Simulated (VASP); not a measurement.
# ScCo (Pm-3m) in VASP: single point with PBEsol

Aim: the single point of ScCo with PBEsol.

Everything below comes from runs of VASP 6.6.1. Logs are shortened: lines on timing, memory, paths and dates and some standing lists are left out, and cuts for length are marked.

### 1 The cell of the first run

The structure is cubic, space group Pm-3m (No. 221). The conventional cell has a = 3.072 Å, b = 3.072 Å, c = 3.072 Å, α = 90.00°, β = 90.00°, γ = 90.00°. Within 3.5 Å of Sc (site symmetry m-3m) lie 8 Co at 2.66 Å and 6 Sc at 3.07 Å. Within 3.5 Å of Co (site symmetry m-3m) lie 8 Sc at 2.66 Å and 6 Co at 3.07 Å.

### 2 Single point, PBEsol, collinear spin, ferromagnetic start

The input, INCAR:

```
PREC     = Accurate       # precision mode
ENCUT    = 600            # plane-wave cutoff, eV
EDIFF    = 1E-6           # SCF threshold, eV
ISMEAR   = 0              # smearing method
SIGMA    = 0.1            # smearing width, eV
LREAL    = F              # projectors in reciprocal space
LASPH    = T              # aspherical terms in the spheres
NELM     = 200            # most SCF steps
ALGO     = Normal         # electronic algorithm
ISIF     = 2              # what is computed and relaxed
LWAVE    = F              # write WAVECAR
LCHARG   = F              # write CHGCAR
ISPIN    = 2              # spin polarisation
MAGMOM   = 0 0.35         # initial moments
LORBIT   = 11             # projections on sites
LMAXMIX  = 4              # l up to which the mixer works
GGA      = PS             # functional
NBANDS   = 21             # bands
GGA_COMPAT= F
```

The input, KPOINTS:

```
regular mesh
0
Gamma
  14 14 14
```

The input, POSCAR:

```
ScCo
1.0
    3.0716764727      0.0000000000      0.0000000000
    0.0000000000      3.0716764727      0.0000000000
    0.0000000000      0.0000000000      3.0716764727
Sc Co
1 1
Direct
    0.5000000000      0.5000000000      0.5000000000
    0.0000000000      0.0000000000      0.0000000000
```

Potentials or basis: VASP PAW PBE potentials, release 64 (Sc_sv, Co).

Started as:

```
$ cat potpaw_PBE.64/Sc_sv/POTCAR potpaw_PBE.64/Co/POTCAR > POTCAR
$ mpirun -np 1 vasp_std > vasp.out
```

OUTCAR:

```text
PREC = Accurate
   ENCUT = 600
   EDIFF = 1E-6
   ISMEAR = 0
   LREAL = F
   LASPH = T
   NELM = 200
   ISIF = 2
   ISPIN = 2
   LORBIT = 11
   GGA = PS

 ion  position               nearest neighbor table
   1  0.500  0.500  0.500-   2 2.66   2 2.66   2 2.66   2 2.66   2 2.66   2 2.66   2 2.66   2 2.66

   2  0.000  0.000  0.000-   1 2.66   1 2.66   1 2.66   1 2.66   1 2.66   1 2.66   1 2.66   1 2.66

  LATTYP: Found a simple cubic cell.
 ALAT       =     3.0716764727

  Lattice vectors:

 A1 = (   3.0716764727,   0.0000000000,   0.0000000000)
 A2 = (   0.0000000000,   3.0716764727,   0.0000000000)
 A3 = (   0.0000000000,   0.0000000000,   3.0716764727)

Analysis of symmetry for initial positions (statically):
=====================================================================
 Subroutine PRICEL returns:
 Original cell was already a primitive cell.

 Routine SETGRP: Setting up the symmetry group for a
 simple cubic supercell.

 Subroutine GETGRP returns: Found 48 space group operations
 (whereof 48 operations were pure point group operations)
 out of a pool of 48 trial point group operations.

The static configuration has the point symmetry O_h .

Analysis of symmetry for dynamics (positions and initial velocities):
=====================================================================
 Subroutine PRICEL returns:
 Original cell was already a primitive cell.

 Routine SETGRP: Setting up the symmetry group for a
 simple cubic supercell.

 Subroutine GETGRP returns: Found 48 space group operations
 (whereof 48 operations were pure point group operations)
 out of a pool of 48 trial point group operations.

The dynamic configuration has the point symmetry O_h .

Analysis of structural, dynamic, and magnetic symmetry:
=====================================================================
 Subroutine PRICEL returns:
 Original cell was already a primitive cell.

 Routine SETGRP: Setting up the symmetry group for a
 simple cubic supercell.

 Subroutine GETGRP returns: Found 48 space group operations
 (whereof 48 operations were pure point group operations)
 out of a pool of 48 trial point group operations.

The overall configuration has the point symmetry O_h .

 Subroutine INISYM returns: Found 48 space group operations
 (whereof 48 operations are pure point group operations),
 and found     1 'primitive' translations

----------------------------------------------------------------------------------------

                                     Primitive cell

  volume of cell :      28.9819

  direct lattice vectors                    reciprocal lattice vectors
     3.071676473  0.000000000  0.000000000     0.325555119  0.000000000  0.000000000
     0.000000000  3.071676473  0.000000000     0.000000000  0.325555119  0.000000000
     0.000000000  0.000000000  3.071676473     0.000000000  0.000000000  0.325555119

  length of vectors
     3.071676473  3.071676473  3.071676473     0.325555119  0.325555119  0.325555119

  position of ions in fractional coordinates (direct lattice)
     0.500000000  0.500000000  0.500000000
     0.000000000  0.000000000  0.000000000

  ion indices of the primitive-cell ions
   primitive index   ion index
                 1           1
                 2           2

----------------------------------------------------------------------------------------

 KPOINTS: regular mesh

Automatic generation of k-mesh.
 Grid dimensions read from file:
 generate k-points for:   14   14   14

 Generating k-lattice:

  Cartesian coordinates                     Fractional coordinates (reciprocal lattice)
     0.023253937  0.000000000  0.000000000     0.071428571  0.000000000  0.000000000
     0.000000000  0.023253937  0.000000000     0.000000000  0.071428571  0.000000000
     0.000000000  0.000000000  0.023253937     0.000000000  0.000000000  0.071428571

  Length of vectors
     0.023253937  0.023253937  0.023253937

  Shift w.r.t. Gamma in fractional coordinates (k-lattice)
     0.000000000  0.000000000  0.000000000

 Subroutine IBZKPT returns following result:
 ===========================================

 Found    120 irreducible k-points:

 Following reciprocal coordinates:
            Coordinates               Weight
  0.000000  0.000000  0.000000      1.000000
  0.071429  0.000000  0.000000      6.000000
  0.142857  0.000000  0.000000      6.000000
  0.214286  0.000000  0.000000      6.000000
  0.285714  0.000000  0.000000      6.000000
  0.357143  0.000000  0.000000      6.000000
[... 16 lines left out ...]
  0.285714  0.214286  0.000000     24.000000
  0.357143  0.214286  0.000000     24.000000
 [... further k-points ...]
   k-points           NKPTS =    120   k-points in BZ     NKDIM =    120   number of bands    NBANDS=     21
   number of dos      NEDOS =    301   number of ions     NIONS =      2
   total plane-waves  NPLWV =  21952
   dimension x,y,z NGX =    28 NGY =   28 NGZ =   28
   dimension x,y,z NGXF=    56 NGYF=   56 NGZF=   56
   ions per type =               1   1
   NGX,Y,Z   is equivalent  to a cutoff of  15.15, 15.15, 15.15 a.u.
   NGXF,Y,Z  is equivalent  to a cutoff of  30.31, 30.31, 30.31 a.u.
 SYSTEM =  unknown system
   PREC   = accura    normal or accurate (medium, high low for compatibility)
   ISTART =      0    job   : 0-new  1-cont  2-samecut
   ICHARG =      2    charge: 1-file 2-atom 10-const
   ISPIN  =      2    spin polarized calculation?
   LNONCOLLINEAR =      F non collinear calculations
   LSORBIT =      F    spin-orbit coupling
   LASPH  =      T    aspherical Exc in radial PAW
   ENCUT  =  600.0 eV  44.10 Ry    6.64 a.u.   6.13  6.13  6.13*2*pi/ulx,y,z
   NELM   =    200;   NELMIN=  2; NELMDL= -5     # of ELM steps
   EDIFF  = 0.1E-05   stopping-criterion for ELM
   LREAL  =      F    real-space projection
   EDIFFG = 0.1E-04   stopping-criterion for IOM
   NSW    =      0    number of steps for IOM
   IBRION =     -1    ionic relax: 0-MD 1-quasi-New 2-CG
   NFREE  =      0    steps in history (QN), initial steepest desc. (CG)
   ISIF   =      2    stress and relaxation
   ISYM   =      2    0-nonsym 1-usesym 2-fastsym
   POTIM  = 0.5000    time-step for ionic-motion
   TEBEG  =    0.0;   TEEND  =   0.0 temperature during run
   PSTRESS=    0.0 pullay stress
   NELECT =      20.0000    total number of electrons
   NUPDOWN=      -1.0000    fix difference up-down
   EMIN   =  10.00;   EMAX   =-10.00  energy-range for DOS
   EFERMI =   0.00;   METHOD = LEGACY
   ISMEAR =     0;   SIGMA  =   0.10  broadening in eV -4-tet -1-fermi 0-gaus
   EFERMI_NEDOS =   21; number of points for ismear=-14 and -15
   IALGO  =     38    algorithm
   IMIX   =      4    mixing-type and parameters
     AMIX     =   0.40;   BMIX     =  1.00
     AMIX_MAG =   1.60;   BMIX_MAG =  1.00
  volume/ion in A,a.u.               =      14.49        97.79
  Fermi-wavevector in a.u.,A,eV,Ry     =   1.446692  2.733851 28.475867  2.092917
  Thomas-Fermi vector in A             =   2.564732
   LORBIT       =     11    0 simple, 1 ext, 2 COOP (PROOUT), +10 PAW based schemes
   GGA     = PS    functional components
   LHFCALC =     F    Hartree Fock is set to
   AEXX    =    0.0000 exact exchange contribution
   IVDW    =     0    specifies the selected vdW correction
   LEPSILON=     F    determine dielectric tensor
   LRPA    =     F    only Hartree local field effects (RPA)
 spin polarized calculation
 Gauss-broadening in eV      SIGMA  =   0.10
  energy-cutoff  :      600.00
  volume of cell :       28.98
 maximum number of plane-waves:       992
 NGX is ok and might be reduce to    28
   NGX = 13   NGY = 13   NGZ = 13

 number of electron      19.9999999 magnetization      -0.0200996

 number of electron      19.9999999 magnetization       0.0069269

 Free energy of the ion-electron system (eV)
  ---------------------------------------------------
  ext. energy  EPLUGINS =         0.00000000
  ---------------------------------------------------
  free energy    TOTEN  =       -15.07165498 eV

  energy without entropy =      -15.06640190  energy(sigma->0) =      -15.06902844

 E-fermi :   7.0448     XC(G=0): -12.1983

 val. band max:        7.0430814348   @ k =   0.5000   0.4286   0.4286
 cond. band min:       7.0492900812   @ k =   0.4286   0.4286   0.4286
 fundamental gap:      0.0062086465
 Fermi energy:         7.0447632244

 spin component 1

 k-point     1 :       0.0000    0.0000    0.0000
  band No.  band energies     occupation
      1     -41.4397      1.00000
      2     -20.0089      1.00000
      3     -20.0089      1.00000
      4     -20.0089      1.00000
      5       0.2685      1.00000
      6       4.0425      1.00000
[... 13 lines left out ...]
     20      22.8707      0.00000
     21      25.7261      0.00000
[... 529 lines left out ...]
 k-point    24 :       0.3571    0.2143    0.0000
  band No.  band energies     occupation
      1     -41.3837      1.00000
      2     -20.3413      1.00000
      3     -20.1417      1.00000
      4     -19.9663      1.00000
      5       2.9615      1.00000
      6       4.5701      1.00000
[... 13 lines left out ...]
     20      23.0038      0.00000
     21      25.0480      0.00000

 [... further k-points ...]

 spin component 2

 k-point     1 :       0.0000    0.0000    0.0000
  band No.  band energies     occupation
      1     -41.4423      1.00000
      2     -20.0116      1.00000
      3     -20.0116      1.00000
      4     -20.0116      1.00000
      5       0.2653      1.00000
      6       4.0514      1.00000
[... 13 lines left out ...]
     20      22.8709      0.00000
     21      25.7256      0.00000
[... 529 lines left out ...]
 k-point    24 :       0.3571    0.2143    0.0000
  band No.  band energies     occupation
      1     -41.3862      1.00000
      2     -20.3441      1.00000
      3     -20.1444      1.00000
      4     -19.9689      1.00000
      5       2.9597      1.00000
      6       4.5768      1.00000
[... 13 lines left out ...]
     20      23.0014      0.00000
     21      25.0435      0.00000

 [... further k-points ...]

------------------------ aborting loop because EDIFF is reached ----------------------------------------

  FORCE on cell =-STRESS in cart. coord.  units (eV):
  Direction    XX          YY          ZZ          XY          YZ          ZX
  --------------------------------------------------------------------------------------
  -------------------------------------------------------------------------------------
  Total        0.0370833      0.0370833      0.0370833      0.0000000      0.0000000      0.0000000
  in kB        2.0500382      2.0500382      2.0500382      0.0000000      0.0000000      0.0000000
  external PRESSURE =       2.0500382 kB  Pullay stress =       0.0000000 kB

 VOLUME and BASIS-vectors are now :
 -----------------------------------------------------------------------------
  energy-cutoff  :      600.00
  volume of cell :       28.98
      direct lattice vectors                 reciprocal lattice vectors
     3.071676473  0.000000000  0.000000000     0.325555119  0.000000000  0.000000000
     0.000000000  3.071676473  0.000000000     0.000000000  0.325555119  0.000000000
     0.000000000  0.000000000  3.071676473     0.000000000  0.000000000  0.325555119

 POSITION                                       TOTAL-FORCE (eV/Angst)
 -----------------------------------------------------------------------------------
      1.53584      1.53584      1.53584         0.000000      0.000000      0.000000
      0.00000      0.00000      0.00000         0.000000      0.000000      0.000000
 -----------------------------------------------------------------------------------
    total drift:                               -0.000000      0.000000      0.000000

  FREE ENERGIE OF THE ION-ELECTRON SYSTEM (eV)
  ---------------------------------------------------
  free  energy   TOTEN  =       -15.0716549787 eV

  energy  without entropy=      -15.0664019014  energy(sigma->0) =      -15.06902844

 total charge

# of ion       s       p       d       tot
------------------------------------------
    1        2.302   6.209   1.172   9.683
    2        0.505   0.357   7.400   8.262
--------------------------------------------------
tot          2.807   6.566   8.572  17.945

 magnetization (x)

# of ion       s       p       d       tot
------------------------------------------
    1       -0.000  -0.001  -0.003  -0.004
    2        0.000  -0.001   0.013   0.012
--------------------------------------------------
tot          0.000  -0.001   0.010   0.009
```

Run time: 4.7 min. Hardware: 1 thread of Intel Xeon 8259CL, shared host; peak memory 0.28 GiB.

What came out:

```yaml
Free_energy: -15.0717 eV
Pressure: 0.2 GPa
Band_gap_on_the_k_mesh: zero (filled and empty bands overlap)
Net_moment: 0.01 μB per cell
Valence_electrons_inside_the_program's_atomic_spheres: Sc 9.68; Co 8.26
```

Caveat: the PAW data sets were made with another functional, which shifts forces and pressure a little.
